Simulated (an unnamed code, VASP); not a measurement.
# Al2O3 (Corundum) in two plane-wave programs, part 2 of 2

Wanted: the spread between two codes on one cell, functional and k mesh. The cell is taken from a series of runs on this material, whose earlier steps may have relaxed, scaled, displaced or heated it; both programs get it as it stands.

VASP 6.6.1 and the unnamed code.

So far: The starting structure; VASP: relaxation of cell and atoms, BLYP with D3(BJ).

## Step 3: unnamed code: relaxation of cell and atoms, BLYP with D3(BJ)

Level of this step: the unnamed code beside VASP: Kohn-Sham DFT, plane waves, BLYP with D3(BJ) (unnamed code).

The unnamed code runs on its default PAW (the set named soft_2) files.

The same cell, functional (in two slightly different forms), mesh and smearing now go to the unnamed code, which takes its cutoff from its data sets.

The input, input.yaml:

```yaml
crystal:
  lattice:
    - [2.38025, 1.3742379782, 4.3318666667]
    - [-2.38025, 1.3742379782, 4.3318666667]
    - [0.0, -2.7484759565, 4.3318666667]
  atoms:
    - { symbol: Al, position: [0.35216, 0.35216, 0.35216] }
    - { symbol: Al, position: [0.14784, 0.14784, 0.14784] }
    - { symbol: Al, position: [0.64784, 0.64784, 0.64784] }
    - { symbol: Al, position: [0.85216, 0.85216, 0.85216] }
    - { symbol: O, position: [0.55668, 0.94332, 0.25] }
    - { symbol: O, position: [0.25, 0.55668, 0.94332] }
    - { symbol: O, position: [0.94332, 0.25, 0.55668] }
    - { symbol: O, position: [0.44332, 0.05668, 0.75] }
    - { symbol: O, position: [0.75, 0.44332, 0.05668] }
    - { symbol: O, position: [0.05668, 0.75, 0.44332] }
kpoints:
  mp_grid: { grid: [6, 6, 6] }
hamiltonian:
  xc: blyp
  dispersion: d3bj
scf:
  occupations: { method: gaussian, width: 0.02 }
output:
  forces: true
  stress: true
  eigenvalues: true
relax:
  adjacent_minimum: "off"
  f_tol: 0.005
  max_steps: 60
  cell: { stress_tol: 0.03 }
```

On the command line:

```console
$ dft run input.yaml --threads 8 --pin off --max-ram 16384MiB --backend cpu --events-out ev --progress --plain --runs-dir out
```

Numbers of over 12 decimals in the logs are rounded to 6 here.

What it wrote:

```text
Engine: dft, aarch64-unknown-linux-gnu
Pseudopotentials: kind: paw
Pseudopotential: Al, paw, valence charge 3, recommended cutoff 420 eV (normal), Al.paw
Pseudopotential: O, paw, valence charge 6, recommended cutoff 420 eV (normal), O.paw
Functional definition: BLYP
  parameter beta = 0.0042
  parameter a = 0.04918
  parameter b = 0.132
  parameter c = 0.2533
  parameter d = 0.349
  exchange = b88_x(beta = beta)
  correlation = lyp_c(a = a, b = b, c = c, d = d)
Crystal: 10 atoms, lattice volume = 85.018 Å³
Basis set: ecut = 420 eV, 1653 PW (Γ), exchange–correlation on 72×72×72 points (8 copies of the dense FFT grid, shifted against one another)
Bands: 34, of which v1, the nominal top of the filled ones, is band 24 counted from 1 (23 counted from 0)
Symmetry: 12 space group operations
Space group: R-3c (ITA 167), of the structure as read, at distance tolerance 4.4e-5 Å
k-points: 32 of 216
Non-local potential: Al, projectors of the file, l = 0: 2, l = 1: 2, l = 2: 1
Non-local potential: O, projectors of the file, l = 0: 2, l = 1: 2, l = 2: 1
PAW form: soft (Blöchl's): semilocal exchange-correlation on the pseudo side does not see the compensation charge
PAW frozen core: Al, regenerated for the run's functional, and the local potential with it (the file was generated under x = pbe(κ = 0.804, μ = 0.219515), c = pbe(β = 0.066725))
PAW frozen core: O, regenerated for the run's functional, and the local potential with it (the file was generated under x = pbe(κ = 0.804, μ = 0.219515), c = pbe(β = 0.066725))
PAW one-centre angular grid: Al, 110 points (default); XC on 64 Gauss nodes
PAW one-centre angular grid: O, 110 points (default); XC on 64 Gauss nodes
Initial density: superposition of atomic densities (neutral atoms: chi_scale 0, normalization atom), corrected by the library's trained network
Initial wavefunctions: pseudopotential atomic-orbital guess
Functional: x = b88, c = lyp
SCF iter   1: F=—  HF=-5600.045440 eV  |F-HF|=—  |Δ(HF+E_count)|=         —  Δρ=2.11e-2  dr2=2.46e-1  ethr=1.77e-3  ⟨swp⟩=7.7  Hψ=5759  notcnv=0  defer=5
preconditioner: auto → Resta (q_TF=auto, 2.480 Å⁻¹)  ε∞=3.4  [insulator: Δε(μ)=6.603 eV  Ē_g=17.857 eV  σ=0.020 eV  W_gap=1.00  n_scr=20 (ndim 8)  ℏωp=27.9 eV  f_vac=0.000  D(μ)=0.00/eV (n_scr^D=0)  ε∞_Penn≈3.4]
SCF iter   2: F=—  HF=-5599.969012 eV  |F-HF|=—  |Δ(HF+E_count)|=   7.64e-2  Δρ=2.23e-3  dr2=2.39e-3  ethr=5.12e-4  ⟨swp⟩=2.4  Hψ=2116  notcnv=0  defer=129
SCF iter   3: F=—  HF=-5599.970102 eV  |F-HF|=—  |Δ(HF+E_count)|=   1.09e-3  Δρ=1.29e-3  dr2=9.05e-4  ethr=4.97e-6  ⟨swp⟩=2.4  Hψ=1744  notcnv=0  defer=129
SCF iter   4: F=—  HF=-5599.970757 eV  |F-HF|=—  |Δ(HF+E_count)|=   6.56e-4  Δρ=1.98e-4  dr2=2.50e-5  ethr=1.88e-6  ⟨swp⟩=2.0  Hψ=1715  notcnv=0  defer=129
SCF iter   5: F=—  HF=-5599.970780 eV  |F-HF|=—  |Δ(HF+E_count)|=   2.29e-5  Δρ=1.91e-5  dr2=2.81e-7  ethr=5.21e-8  ⟨swp⟩=3.0  Hψ=1972  notcnv=0  defer=129
SCF iter   6: F=-5599.970780 eV  HF=-5599.970780 eV  |F-HF|=3.41e-10  |Δ(HF+E_count)|=   1.18e-7  Δρ=2.22e-6  dr2=4.08e-9  ethr=2.08e-10  ⟨swp⟩=10.8  Hψ=5267  notcnv=0
SCF 1 converged in 6 iterations: F = -5599.970780 eV  dr2 = 4.08e-9
  greatest PAW one-centre occupation: 0.856 electrons in one spin orbital (limit 2), on the O atom at site 9 (counted from 0), in its partial waves of l = 0
relax step   1: F+E_penalty+E_count = -5599.97078030 eV  Δ(F+E_penalty+E_count) = +0.000e0 eV  max|allowed force component| = 4.039e-2 eV/Å  Δτ_max = 0.0000 Å  P = +1.531 GPa  Ω = 85.018 Å³  (6 SCF iters, dr2 threshold 1.00e-7 eV, accepted)
[...]
relax step   6: F+E_penalty+E_count = -5599.97358818 eV  Δ(F+E_penalty+E_count) = -3.358e-3 eV  max|allowed force component| = 2.646e-4 eV/Å  Δτ_max = 0.0000 Å  P = +0.059 GPa  Ω = 85.530 Å³  stress off target by 6.81e-2 GPa  SCF on the basis re-selected at this cell (its energy is not comparable with the rows above)  (5 SCF iters)
[...]
relax step   7: F+E_penalty+E_count = -5599.97347052 eV  Δ(F+E_penalty+E_count) = +1.177e-4 eV  max|allowed force component| = 1.761e-4 eV/Å  Δτ_max = 0.0000 Å  P = +0.003 GPa  Ω = 85.549 Å³  energy of the carried Pulay correction = -1.216e-4 eV  (4 SCF iters, dr2 threshold 1.16e-8 eV, accepted)
[...]
relax step   8: F+E_penalty+E_count = -5599.97354349 eV  Δ(F+E_penalty+E_count) = -7.297e-5 eV  max|allowed force component| = 1.711e-4 eV/Å  Δτ_max = 0.0000 Å  P = +0.005 GPa  Ω = 85.549 Å³  stress off target by 5.59e-3 GPa  SCF on the basis re-selected at this cell (its energy is not comparable with the rows above)  (3 SCF iters)
basis re-selected at this cell: Δ(F+E_penalty+E_count) = -7.297e-5 eV, ΔP = +0.001 GPa vs the last step (what re-selecting the basis moved, of the pressure what is left beyond the Pulay correction that the steps carried, after the strain that the cell walked since its last selection, with what the two solves' SCF thresholds leave and, on support functions, any second-order correction that the steps lacked; it is no m [...]
SCF converged after 3 iterations
Free energy (F): -5599.973543 eV
Harris-Foulkes:  -5599.973543 eV  (|F-HF|=6.37e-12)
Internal energy: -5599.973543 eV  (E = F + TS)
E sigma→0 (E₀):  -5599.973543 eV
Fermi energy:    11.187742 eV
--- Per-component energies (eV) ---
  E_band       = 82.249172
  E_kinetic    = 1186.853744
  E_local      = -2001.340306  (includes V_loc(G=0)·N_el)
  E_nonlocal   = 330.498123
  E_hartree    = 745.795552
  E_xc         = -606.326137
  E_vxc        = -686.279680  (∫ρ·V_xc dr)
  E_paw        = -2857.363926  (= ΣΔE_a)
  E_vpaw       = -239.089504  (= ΣTr[D̂ρ^β])
  E_aug_tail   = 0.015583  (compensation charges beyond the density's cutoff)
  E_ewald      = -2393.134181
  E_disp       = -5.036792  (pairwise vdW)
  E_core_change = 0.064796  (= ΣΔE_core)
  E_smearing   = -0.000000  (= −TS)
  E_closure    = -0.000000  (closes the sum)
  Σ components = -5599.973543   (vs F -5599.973543, Δ=0.00e0)
--- Forces (eV/Å), atoms counted from 1 ---
  atom   1  Al    -0.00000000    -0.00000000     0.00005125
  atom   2  Al     0.00000000     0.00000000    -0.00005125
  atom   3  Al     0.00000000     0.00000000    -0.00005125
  atom   4  Al    -0.00000000    -0.00000000     0.00005125
  atom   5  O      0.00017112     0.00000000     0.00000000
  atom   6  O     -0.00008556     0.00014819     0.00000000
  atom   7  O     -0.00008556    -0.00014819    -0.00000000
  atom   8  O     -0.00017112     0.00000000    -0.00000000
  atom   9  O      0.00008556    -0.00014819    -0.00000000
  atom  10  O      0.00008556     0.00014819     0.00000000
  max |Σ_I F_I| component: 4.63e-18 eV/Å
--- Stress (GPa, compression-positive) ---
        0.005592       0.000000      -0.000000
        0.000000       0.005592       0.000000
       -0.000000       0.000000       0.002439
  P = ⅓ Tr σ = 0.0045 GPa (0.045 kbar)
--- Band table (eV; the first three rows and the last of 32) ---
  k-point 0: bands = [... 20 lower, 7.5127, 7.9414, 7.9414, 7.9947, 14.3808, 17.3870, 18.7191, 19.7446, ... 6 higher]
  k-point 1: bands = [... 20 lower, 7.3369, 7.6577, 7.9045, 7.9444, 14.9908, 17.8712, 18.3589, 19.3414, ... 6 higher]
  k-point 2: bands = [... 20 lower, 7.1773, 7.4569, 7.7670, 7.8137, 16.2803, 17.9079, 18.2900, 18.6455, ... 6 higher]
  k-point 31: bands = [... 20 lower, 7.6099, 7.6099, 7.6099, 7.6099, 16.8221, 16.8221, 19.1811, 19.1811, ... 6 higher]
--- Relaxed structure (6 steps of the walk, 6 accepted, 2 SCFs on fresh bases) ---
  F+E_penalty+E_count = -5599.97354349 eV   max|allowed force component| = 1.711e-4 eV/Å   (the final SCF, on the basis selected at the relaxed cell)
  cell:  # Å, volume = 85.5490 Å³
    - [2.385458, 1.377245, 4.339914]
    - [-2.385458, 1.377245, 4.339914]
    - [0, -2.754489, 4.339914]
  atoms:
    - { symbol: Al, position: [0.352341, 0.352341, 0.352341] }
    - { symbol: Al, position: [0.147659, 0.147659, 0.147659] }
    - { symbol: Al, position: [0.647659, 0.647659, 0.647659] }
    - { symbol: Al, position: [0.852341, 0.852341, 0.852341] }
    - { symbol: O, position: [0.556932, 0.943068, 0.25] }
    - { symbol: O, position: [0.250000, 0.556932, 0.943068] }
    - { symbol: O, position: [0.943068, 0.25, 0.556932] }
    - { symbol: O, position: [0.443068, 0.056932, 0.750000] }
    - { symbol: O, position: [0.750000, 0.443068, 0.056932] }
    - { symbol: O, position: [0.056932, 0.750000, 0.443068] }
```

Run time: 12 s. Hardware: 8 threads of Arm Neoverse N1, shared host; peak memory 0.51 GiB.

## Step 4: Side by side

Known differences besides the potentials themselves: the cutoff is 420 eV in the unnamed code and 600 eV in VASP; the unnamed code makes its cores anew for this functional, VASP keeps those of its PBE data sets; VASP's log shows a relativistic correction to its local exchange, the unnamed code's none; the unnamed code adds a Pulay correction to the stress that steers its cell, VASP none. Total energies have different zeros and are not compared.

The two programs side by side:

```
                                         quantity  unnamed  VASP  difference
                                      volume (Å³)   85.55  85.64     -0.10 %
edge a after relaxation, in the typed setting (Å)   5.140  5.142     -0.03 %
```

## Step 5: What came out

```yaml
difference_in_volume_relaxation_of_cell_and_atoms_blyp_with_d3_bj: -0.10 %
```

**Reading.** The difference in volume is -0.10 % (relaxation of cell and atoms, BLYP with D3(BJ)), within the 1.2 % picked in this series as the mark of a large difference, as far as the stopping tolerances let one tell. Such differences can come from data sets, numerical settings and the points named under the comparisons, not from the functional's error against experiment.

[Lines on the potential files, build, host, timing and source positions are cut from VASP's logs without a mark.]

[Logs are printed without paths, hosts, clocks, repeated set-up lines and the standing remarks that a program may print on its own settings, such as how far it seeks lower states.]

[Hosts, paths, dates, database ids (printed as entryN), source tags and the programs' standing remarks are cut or masked in the printed files.]

[VASP runs that did not converge can be left out without a line of their own.]
